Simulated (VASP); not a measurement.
# MnCl2 (Scacchite) (R-3m) in VASP: notebook

MnCl2 (Scacchite) is run at these levels: PBEsol; tasks: single point.

All numbers are computed with VASP 6.6.1; they aren't measurements. Logs are shortened: lines on timing, memory, paths and dates and some standing lists are left out, and cuts for length are marked.

## (1) The cell of the first run

The structure is trigonal, space group R-3m (No. 166). The conventional cell has a = 3.273 Å, b = 3.273 Å, c = 15.512 Å, α = 90.00°, β = 90.00°, γ = 120.00°. Mn (site symmetry -3m) has 6 Cl at 2.29 Å within 3.0 Å. Within 3.0 Å of Cl (site symmetry 3m) lie 3 Mn at 2.29 Å.

## (2) Single point, PBEsol (volume scaled by 0.7)

File INCAR:

```
  ALGO = Normal
  EDIFF = 1E-6
  ENCUT = 520
  GGA = PS
  ISIF = 2
  ISMEAR = -1
  LASPH = True
  LCHARG = False
  LREAL = False
  LWAVE = False
  NBANDS = 20
  NELM = 80
  PREC = Accurate
  SIGMA = 0.08
```

File KPOINTS:

```
k-points
0
Gamma
  9 9 9
```

File POSCAR:

```
MnCl2
1.0
    1.6364070752      0.9447800654      5.1705609701
   -1.6364070752      0.9447800654      5.1705609701
    0.0000000000     -1.8895601307      5.1705609701
Mn Cl
1 2
Direct
    0.0000000000      0.0000000000      0.0000000000
    0.2500000000      0.2500000000      0.2500000000
    0.7500000000      0.7500000000      0.7500000000
```

Potentials or basis: VASP PAW PBE potentials, release 64 (Mn_pv, Cl).

Started as:

```sh
> cat potpaw_PBE.64/Mn_pv/POTCAR potpaw_PBE.64/Cl/POTCAR > POTCAR
> mpirun -np 1 vasp_std > vasp.out
```

OUTCAR:

```text
EDIFF = 1E-6
   ENCUT = 520
   GGA = PS
   ISIF = 2
   ISMEAR = -1
   LASPH = True
   LREAL = False
   NELM = 80
   PREC = Accurate

 ion  position               nearest neighbor table
   1  0.000  0.000  0.000-   3 2.29   2 2.29   3 2.29   3 2.29   2 2.29   2 2.29
   2  0.250  0.250  0.250-   1 2.29   1 2.29   1 2.29
   3  0.750  0.750  0.750-   1 2.29   1 2.29   1 2.29

  LATTYP: Found a trigonal (rhomboedric) cell.
 ALAT       =     5.5050102846
 COS(alpha) =     0.8232756376

  Lattice vectors:

 A1 = (   1.6364070752,   0.9447800654,   5.1705609701)
 A2 = (  -1.6364070752,   0.9447800654,   5.1705609701)
 A3 = (   0.0000000000,  -1.8895601307,   5.1705609701)

Analysis of symmetry for initial positions (statically):
=====================================================================
 Subroutine PRICEL returns:
 Original cell was already a primitive cell.

 Routine SETGRP: Setting up the symmetry group for a
 trigonal (rhombohedral) supercell.

 Subroutine GETGRP returns: Found 12 space group operations
 (whereof 12 operations were pure point group operations)
 out of a pool of 12 trial point group operations.

The static configuration has the point symmetry D_3d.

Analysis of symmetry for dynamics (positions and initial velocities):
=====================================================================
 Subroutine PRICEL returns:
 Original cell was already a primitive cell.

 Routine SETGRP: Setting up the symmetry group for a
 trigonal (rhombohedral) supercell.

 Subroutine GETGRP returns: Found 12 space group operations
 (whereof 12 operations were pure point group operations)
 out of a pool of 12 trial point group operations.

The dynamic configuration has the point symmetry D_3d.

 Subroutine INISYM returns: Found 12 space group operations
 (whereof 12 operations are pure point group operations),
 and found     1 'primitive' translations

----------------------------------------------------------------------------------------

                                     Primitive cell

  volume of cell :      47.9635

  direct lattice vectors                    reciprocal lattice vectors
     1.636407075  0.944780065  5.170560970     0.305547445  0.176407899  0.064467538
    -1.636407075  0.944780065  5.170560970    -0.305547445  0.176407899  0.064467538
     0.000000000 -1.889560131  5.170560970     0.000000000 -0.352815799  0.064467538

  length of vectors
     5.505010285  5.505010285  5.505010285     0.358657289  0.358657289  0.358657289

  position of ions in fractional coordinates (direct lattice)
     0.000000000  0.000000000  0.000000000
     0.250000000  0.250000000  0.250000000
     0.750000000  0.750000000  0.750000000

  ion indices of the primitive-cell ions
   primitive index   ion index
                 1           1
                 2           2
                 3           3

----------------------------------------------------------------------------------------

 KPOINTS: k-points

Automatic generation of k-mesh.
 Grid dimensions read from file:
 generate k-points for:    9    9    9

 Generating k-lattice:

  Cartesian coordinates                     Fractional coordinates (reciprocal lattice)
     0.033949716  0.019600878  0.007163060     0.111111111  0.000000000 -0.000000000
    -0.033949716  0.019600878  0.007163060     0.000000000  0.111111111 -0.000000000
     0.000000000 -0.039201755  0.007163060     0.000000000  0.000000000  0.111111111

  Length of vectors
     0.039850810  0.039850810  0.039850810

  Shift w.r.t. Gamma in fractional coordinates (k-lattice)
     0.000000000  0.000000000  0.000000000

 Subroutine IBZKPT returns following result:
 ===========================================

 Found     85 irreducible k-points:

 Following reciprocal coordinates:
            Coordinates               Weight
  0.000000  0.000000  0.000000      1.000000
  0.111111  0.000000  0.000000      6.000000
  0.222222  0.000000  0.000000      6.000000
  0.333333  0.000000 -0.000000      6.000000
  0.444444  0.000000  0.000000      6.000000
  0.111111  0.111111  0.000000      6.000000
[... 16 lines left out ...]
 -0.333333  0.333333  0.000000      6.000000
  0.444444  0.444444  0.000000      6.000000
 [... further k-points ...]
   k-points           NKPTS =     85   k-points in BZ     NKDIM =     85   number of bands    NBANDS=     20
   number of dos      NEDOS =    301   number of ions     NIONS =      3
   total plane-waves  NPLWV =  74088
   dimension x,y,z NGX =    42 NGY =   42 NGZ =   42
   dimension x,y,z NGXF=    84 NGYF=   84 NGZF=   84
   ions per type =               1   2
   NGX,Y,Z   is equivalent  to a cutoff of  12.68, 12.68, 12.68 a.u.
   NGXF,Y,Z  is equivalent  to a cutoff of  25.37, 25.37, 25.37 a.u.
 SYSTEM =  unknown system
   PREC   = accura    normal or accurate (medium, high low for compatibility)
   ISTART =      0    job   : 0-new  1-cont  2-samecut
   ICHARG =      2    charge: 1-file 2-atom 10-const
   ISPIN  =      1    spin polarized calculation?
   LNONCOLLINEAR =      F non collinear calculations
   LSORBIT =      F    spin-orbit coupling
   LASPH  =      T    aspherical Exc in radial PAW
   ENCUT  =  520.0 eV  38.22 Ry    6.18 a.u.  10.24 10.24 10.24*2*pi/ulx,y,z
   NELM   =     80;   NELMIN=  2; NELMDL= -5     # of ELM steps
   EDIFF  = 0.1E-05   stopping-criterion for ELM
   LREAL  =      F    real-space projection
   EDIFFG = 0.1E-04   stopping-criterion for IOM
   NSW    =      0    number of steps for IOM
   IBRION =     -1    ionic relax: 0-MD 1-quasi-New 2-CG
   NFREE  =      0    steps in history (QN), initial steepest desc. (CG)
   ISIF   =      2    stress and relaxation
   ISYM   =      2    0-nonsym 1-usesym 2-fastsym
   POTIM  = 0.5000    time-step for ionic-motion
   TEBEG  =    0.0;   TEEND  =   0.0 temperature during run
   PSTRESS=    0.0 pullay stress
   NELECT =      27.0000    total number of electrons
   NUPDOWN=      -1.0000    fix difference up-down
   EMIN   =  10.00;   EMAX   =-10.00  energy-range for DOS
   EFERMI =   0.00;   METHOD = LEGACY
   ISMEAR =    -1;   SIGMA  =   0.08  broadening in eV -4-tet -1-fermi 0-gaus
   EFERMI_NEDOS =   21; number of points for ismear=-14 and -15
   IALGO  =     38    algorithm
   IMIX   =      4    mixing-type and parameters
     AMIX     =   0.40;   BMIX     =  1.00
     AMIX_MAG =   1.60;   BMIX_MAG =  1.00
  volume/ion in A,a.u.               =      15.99       107.89
  Fermi-wavevector in a.u.,A,eV,Ry     =   1.351738  2.554414 24.860494  1.827195
  Thomas-Fermi vector in A             =   2.479135
   LORBIT       =      0    0 simple, 1 ext, 2 COOP (PROOUT), +10 PAW based schemes
   GGA     = PS    functional components
   LHFCALC =     F    Hartree Fock is set to
   AEXX    =    0.0000 exact exchange contribution
   IVDW    =     0    specifies the selected vdW correction
   LEPSILON=     F    determine dielectric tensor
   LRPA    =     F    only Hartree local field effects (RPA)
 non-spin polarized calculation
  energy-cutoff  :      520.00
  volume of cell :       47.96
 maximum number of plane-waves:      1308
 NGX is ok and might be reduce to    42
   NGX = 21   NGY = 21   NGZ = 21

 number of electron      26.9999996 magnetization

 Free energy of the ion-electron system (eV)
  ---------------------------------------------------
  ext. energy  EPLUGINS =         0.00000000
  ---------------------------------------------------
  free energy    TOTEN  =       -15.01403708 eV

  energy without entropy =      -14.88158244  energy(sigma->0) =      -14.94780976

 E-fermi :   7.1142     XC(G=0): -11.0316

 val. band max:        7.1141777373   @ k =  -0.3333  -0.4444   0.2222
 cond. band min:       7.1172080153   @ k =   0.4444   0.3333  -0.0000
 fundamental gap:      0.0030302780
 Fermi energy:         7.1142491436

 k-point     1 :       0.0000    0.0000    0.0000
  band No.  band energies     occupation
      1     -40.7441      2.00000
      2     -40.6283      2.00000
      3     -40.6283      2.00000
      4     -11.4607      2.00000
      5      -9.7839      2.00000
      6      -1.1722      2.00000
[... 12 lines left out ...]
     19      15.3583      0.00000
     20      15.3583      0.00000

 k-point     2 :       0.1111    0.0000    0.0000
  band No.  band energies     occupation
      1     -40.7433      2.00000
      2     -40.6332      2.00000
      3     -40.6295      2.00000
      4     -11.3299      2.00000
      5      -9.7594      2.00000
      6      -0.9916      2.00000
[... 12 lines left out ...]
     19      14.9277      0.00000
     20      15.8163      0.00000

 k-point     3 :       0.2222    0.0000    0.0000
  band No.  band energies     occupation
      1     -40.7413      2.00000
      2     -40.6454      2.00000
      3     -40.6324      2.00000
      4     -10.9698      2.00000
      5      -9.7015      2.00000
      6      -0.4979      2.00000
[... 12 lines left out ...]
     19      15.0033      0.00000
     20      16.2074      0.00000

 k-point     4 :       0.3333    0.0000   -0.0000
  band No.  band energies     occupation
      1     -40.7390      2.00000
      2     -40.6592      2.00000
      3     -40.6358      2.00000
      4     -10.4816      2.00000
      5      -9.6618      2.00000
      6      -0.0365      2.00000
[... 12 lines left out ...]
     19      15.5444      0.00000
     20      16.1709      0.00000

 k-point     5 :       0.4444    0.0000    0.0000
  band No.  band energies     occupation
      1     -40.7375      2.00000
      2     -40.6682      2.00000
      3     -40.6379      2.00000
      4     -10.0365      2.00000
      5      -9.7236      2.00000
      6      -0.5878      2.00000
[... 12 lines left out ...]
     19      14.7990      0.00000
     20      16.2970      0.00000
[... 353 lines left out ...]
      6      -0.7203      2.00000
[... 12 lines left out ...]
     19      14.7403      0.00000
     20      15.4935      0.00000

 k-point    22 :      -0.4444    0.3333   -0.0000
  band No.  band energies     occupation
      1     -40.7368      2.00000
      2     -40.6632      2.00000
      3     -40.6480      2.00000
      4      -9.8799      2.00000
      5      -9.6840      2.00000
      6      -0.7264      2.00000
[... 12 lines left out ...]
     19      14.6537      0.00000
     20      15.1343      0.00000

 k-point    23 :      -0.3333    0.3333    0.0000
  band No.  band energies     occupation
      1     -40.7364      2.00000
      2     -40.6571      2.00000
      3     -40.6571      2.00000
      4      -9.7277      2.00000
      5      -9.7275      2.00000
      6      -0.2719      2.00000
[... 12 lines left out ...]
     19      14.9736      0.00000
     20      15.8771      0.00000

 k-point    24 :       0.4444    0.4444    0.0000
  band No.  band energies     occupation
      1     -40.7375      2.00000
      2     -40.6682      2.00000
      3     -40.6379      2.00000
      4     -10.0120      2.00000
      5      -9.7256      2.00000
      6      -1.1822      2.00000
[... 12 lines left out ...]
     19      14.4713      0.00000
     20      15.5847      0.00000

 [... further k-points ...]
[... 5 lines left out ...]
  --------------------------------------------------------------------------------------
  -------------------------------------------------------------------------------------
  Total        0.6479889      0.6479889      1.4753499      0.0000000      0.0000000      0.0000000
  in kB       21.6454777     21.6454777     49.2827146      0.0000000      0.0000000      0.0000000
  external PRESSURE =      30.8578900 kB  Pullay stress =       0.0000000 kB

 VOLUME and BASIS-vectors are now :
 -----------------------------------------------------------------------------
  energy-cutoff  :      520.00
  volume of cell :       47.96
      direct lattice vectors                 reciprocal lattice vectors
     1.636407075  0.944780065  5.170560970     0.305547445  0.176407899  0.064467538
    -1.636407075  0.944780065  5.170560970    -0.305547445  0.176407899  0.064467538
     0.000000000 -1.889560131  5.170560970     0.000000000 -0.352815799  0.064467538

 POSITION                                       TOTAL-FORCE (eV/Angst)
 -----------------------------------------------------------------------------------
      0.00000      0.00000      0.00000         0.000000      0.000000     -0.000000
      0.00000      0.00000      3.87792         0.000000      0.000000      0.359740
      0.00000      0.00000     11.63376         0.000000     -0.000000     -0.359740
 -----------------------------------------------------------------------------------
    total drift:                                0.000000      0.000000     -0.000000

  FREE ENERGIE OF THE ION-ELECTRON SYSTEM (eV)
  ---------------------------------------------------
  free  energy   TOTEN  =       -15.0140370759 eV

  energy  without entropy=      -14.8815824410  energy(sigma->0) =      -14.94780976
```

It took 2.4 min on 1 thread of AMD EPYC 7R13 (Zen 3), shared host; peak memory 0.26 GiB.

Results:

* Free energy: -15.0140 eV
* Pressure: 3.1 GPa
* Largest force: 0.360 eV/Å

Forces in eV/Å, atoms in the order of the input:
```
Mn   0.000  0.000  0.000
Cl   0.000  0.000  0.360
Cl   0.000  0.000 -0.360
```

Stress tensor (GPa, compression positive):
```
2.16 0.00 0.00
0.00 2.16 0.00
0.00 0.00 4.93
```

Levels at points of the mesh, in eV from the Fermi level:
```tsv
k point	band 11	band 12	band 13	band 14	band 15	band 16	band 17	band 18
(0.00, 0.00, 0.00)	-2.98	-0.96	-0.96	-0.50	1.14	1.14	4.50	4.62
```

Caveat: the PAW data sets were made with another functional, which shifts forces and pressure a little; an odd number of electrons without spin polarisation forces a metal; a magnetic or distorted state may lie lower; the run has no spin polarisation; semilocal functionals often make such compounds metallic where correlation or magnetic order opens a gap, which also shifts bond lengths.

## (3) Single point, PBEsol (volume scaled by 0.76)

File INCAR:

```
ALGO = Normal
EDIFF = 1E-6
ENCUT = 520
GGA = PS
ISIF = 2
ISMEAR = -1
LASPH = T
LCHARG = F
LREAL = F
LWAVE = F
NBANDS = 20
NELM = 80
PREC = Accurate
SIGMA = 0.08
```

KPOINTS is that of step 2.

File POSCAR:

```
MnCl2
1.0
    1.6818859114      0.9710372837      5.3142606026
   -1.6818859114      0.9710372837      5.3142606026
    0.0000000000     -1.9420745674      5.3142606026
Mn Cl
1 2
Direct
    0.0000000000      0.0000000000      0.0000000000
    0.2500000000      0.2500000000      0.2500000000
    0.7500000000      0.7500000000      0.7500000000
```

Potentials or basis: VASP PAW PBE potentials, release 64 (Mn_pv, Cl).

Started as:

```sh
> cat potpaw_PBE.64/Mn_pv/POTCAR potpaw_PBE.64/Cl/POTCAR > POTCAR
> mpirun -np 1 vasp_std > vasp.out
```

Run time: 2.4 min. Hardware: 1 thread of AMD EPYC 7R13 (Zen 3), shared host; peak memory 0.27 GiB.

It converged, with:

| Property | Result |
| --- | --- |
| Free energy | -14.9912 eV |
| Pressure | -4.4 GPa |
| Largest force | 0.951 eV/Å |

Forces in eV/Å, atoms in the order of the input:
```
Mn   0.000  0.000  0.000
Cl   0.000  0.000  0.951
Cl   0.000  0.000 -0.951
```

Stress tensor (GPa, compression positive):
```
-5.34  0.00  0.00
 0.00 -5.34  0.00
 0.00  0.00 -2.56
```

Levels at points of the mesh, in eV from the Fermi level:
| k point | band 10 | band 11 | band 12 | band 13 | band 14 | band 15 | band 16 | band 17 | band 18 | band 19 |
| --- | --- | --- | --- | --- | --- | --- | --- | --- | --- | --- |
| (0.00, 0.00, 0.00) | -3.26 | -2.97 | -0.81 | -0.81 | -0.42 | 0.97 | 0.97 | 4.03 | 4.51 | 8.20 |

Caveat: the PAW data sets were made with another functional, which shifts forces and pressure a little; an odd number of electrons without spin polarisation forces a metal; a magnetic or distorted state may lie lower; the run has no spin polarisation; semilocal functionals often make such compounds metallic where correlation or magnetic order opens a gap, which also shifts bond lengths. Spin polarisation is off, so any magnetic state and its effect on volume and gap are missing.

## (4) Single point, PBEsol (volume scaled by 0.82)

File INCAR:

```
PREC = Accurate
ENCUT = 520
EDIFF = 1E-7
ISMEAR = -1
SIGMA = 0.08
LREAL = F
LASPH = T
NELM = 60
ALGO = Normal
ISIF = 2
LWAVE = F
LCHARG = T
GGA = PS
LELF = T
LVHAR = T
NBANDS = 20
```

File KPOINTS:

```
Automatic mesh
0
Gamma
  9 9 9
```

File POSCAR:

```
MnCl2
1.0
    1.7250298691      0.9959464593      5.4505827118
   -1.7250298691      0.9959464593      5.4505827118
    0.0000000000     -1.9918929186      5.4505827118
Mn Cl
1 2
Direct
    0.0000000000      0.0000000000      0.0000000000
    0.2500000000      0.2500000000      0.2500000000
    0.7500000000      0.7500000000      0.7500000000
```

Started as:

```sh
> cat potpaw_PBE.64/Mn_pv/POTCAR potpaw_PBE.64/Cl/POTCAR > POTCAR
> mpirun -np 1 vasp_std > vasp.out
```

Wall time 4.2 min (1 thread of AMD EPYC 7R13 (Zen 3), shared host); peak memory 0.33 GiB.

The run converged. Its results:

```yaml
Free_energy: -14.8152 eV
Pressure: -9.1 GPa
Largest_force: 1.366 eV/Å
```

Forces in eV/Å, atoms in the order of the input:
```
Mn   0.000  0.000  0.000
Cl   0.000  0.000  1.366
Cl   0.000  0.000 -1.366
```

Stress tensor (GPa, compression positive):
```
-9.96  0.00  0.00
 0.00 -9.96  0.00
 0.00  0.00 -7.26
```

Levels at points of the mesh, in eV from the Fermi level:
```csv
k point,band 12,band 13,band 14,band 15,band 16,band 17
"(0.00, 0.00, 0.00)",-0.69,-0.69,-0.37,0.83,0.83,3.56
```

Caveat: the PAW data sets were made with another functional, which shifts forces and pressure a little; an odd number of electrons without spin polarisation forces a metal; a magnetic or distorted state may lie lower; the run has no spin polarisation; semilocal functionals often make such compounds metallic where correlation or magnetic order opens a gap, which also shifts bond lengths.

(Continued in part 2 of 2.)
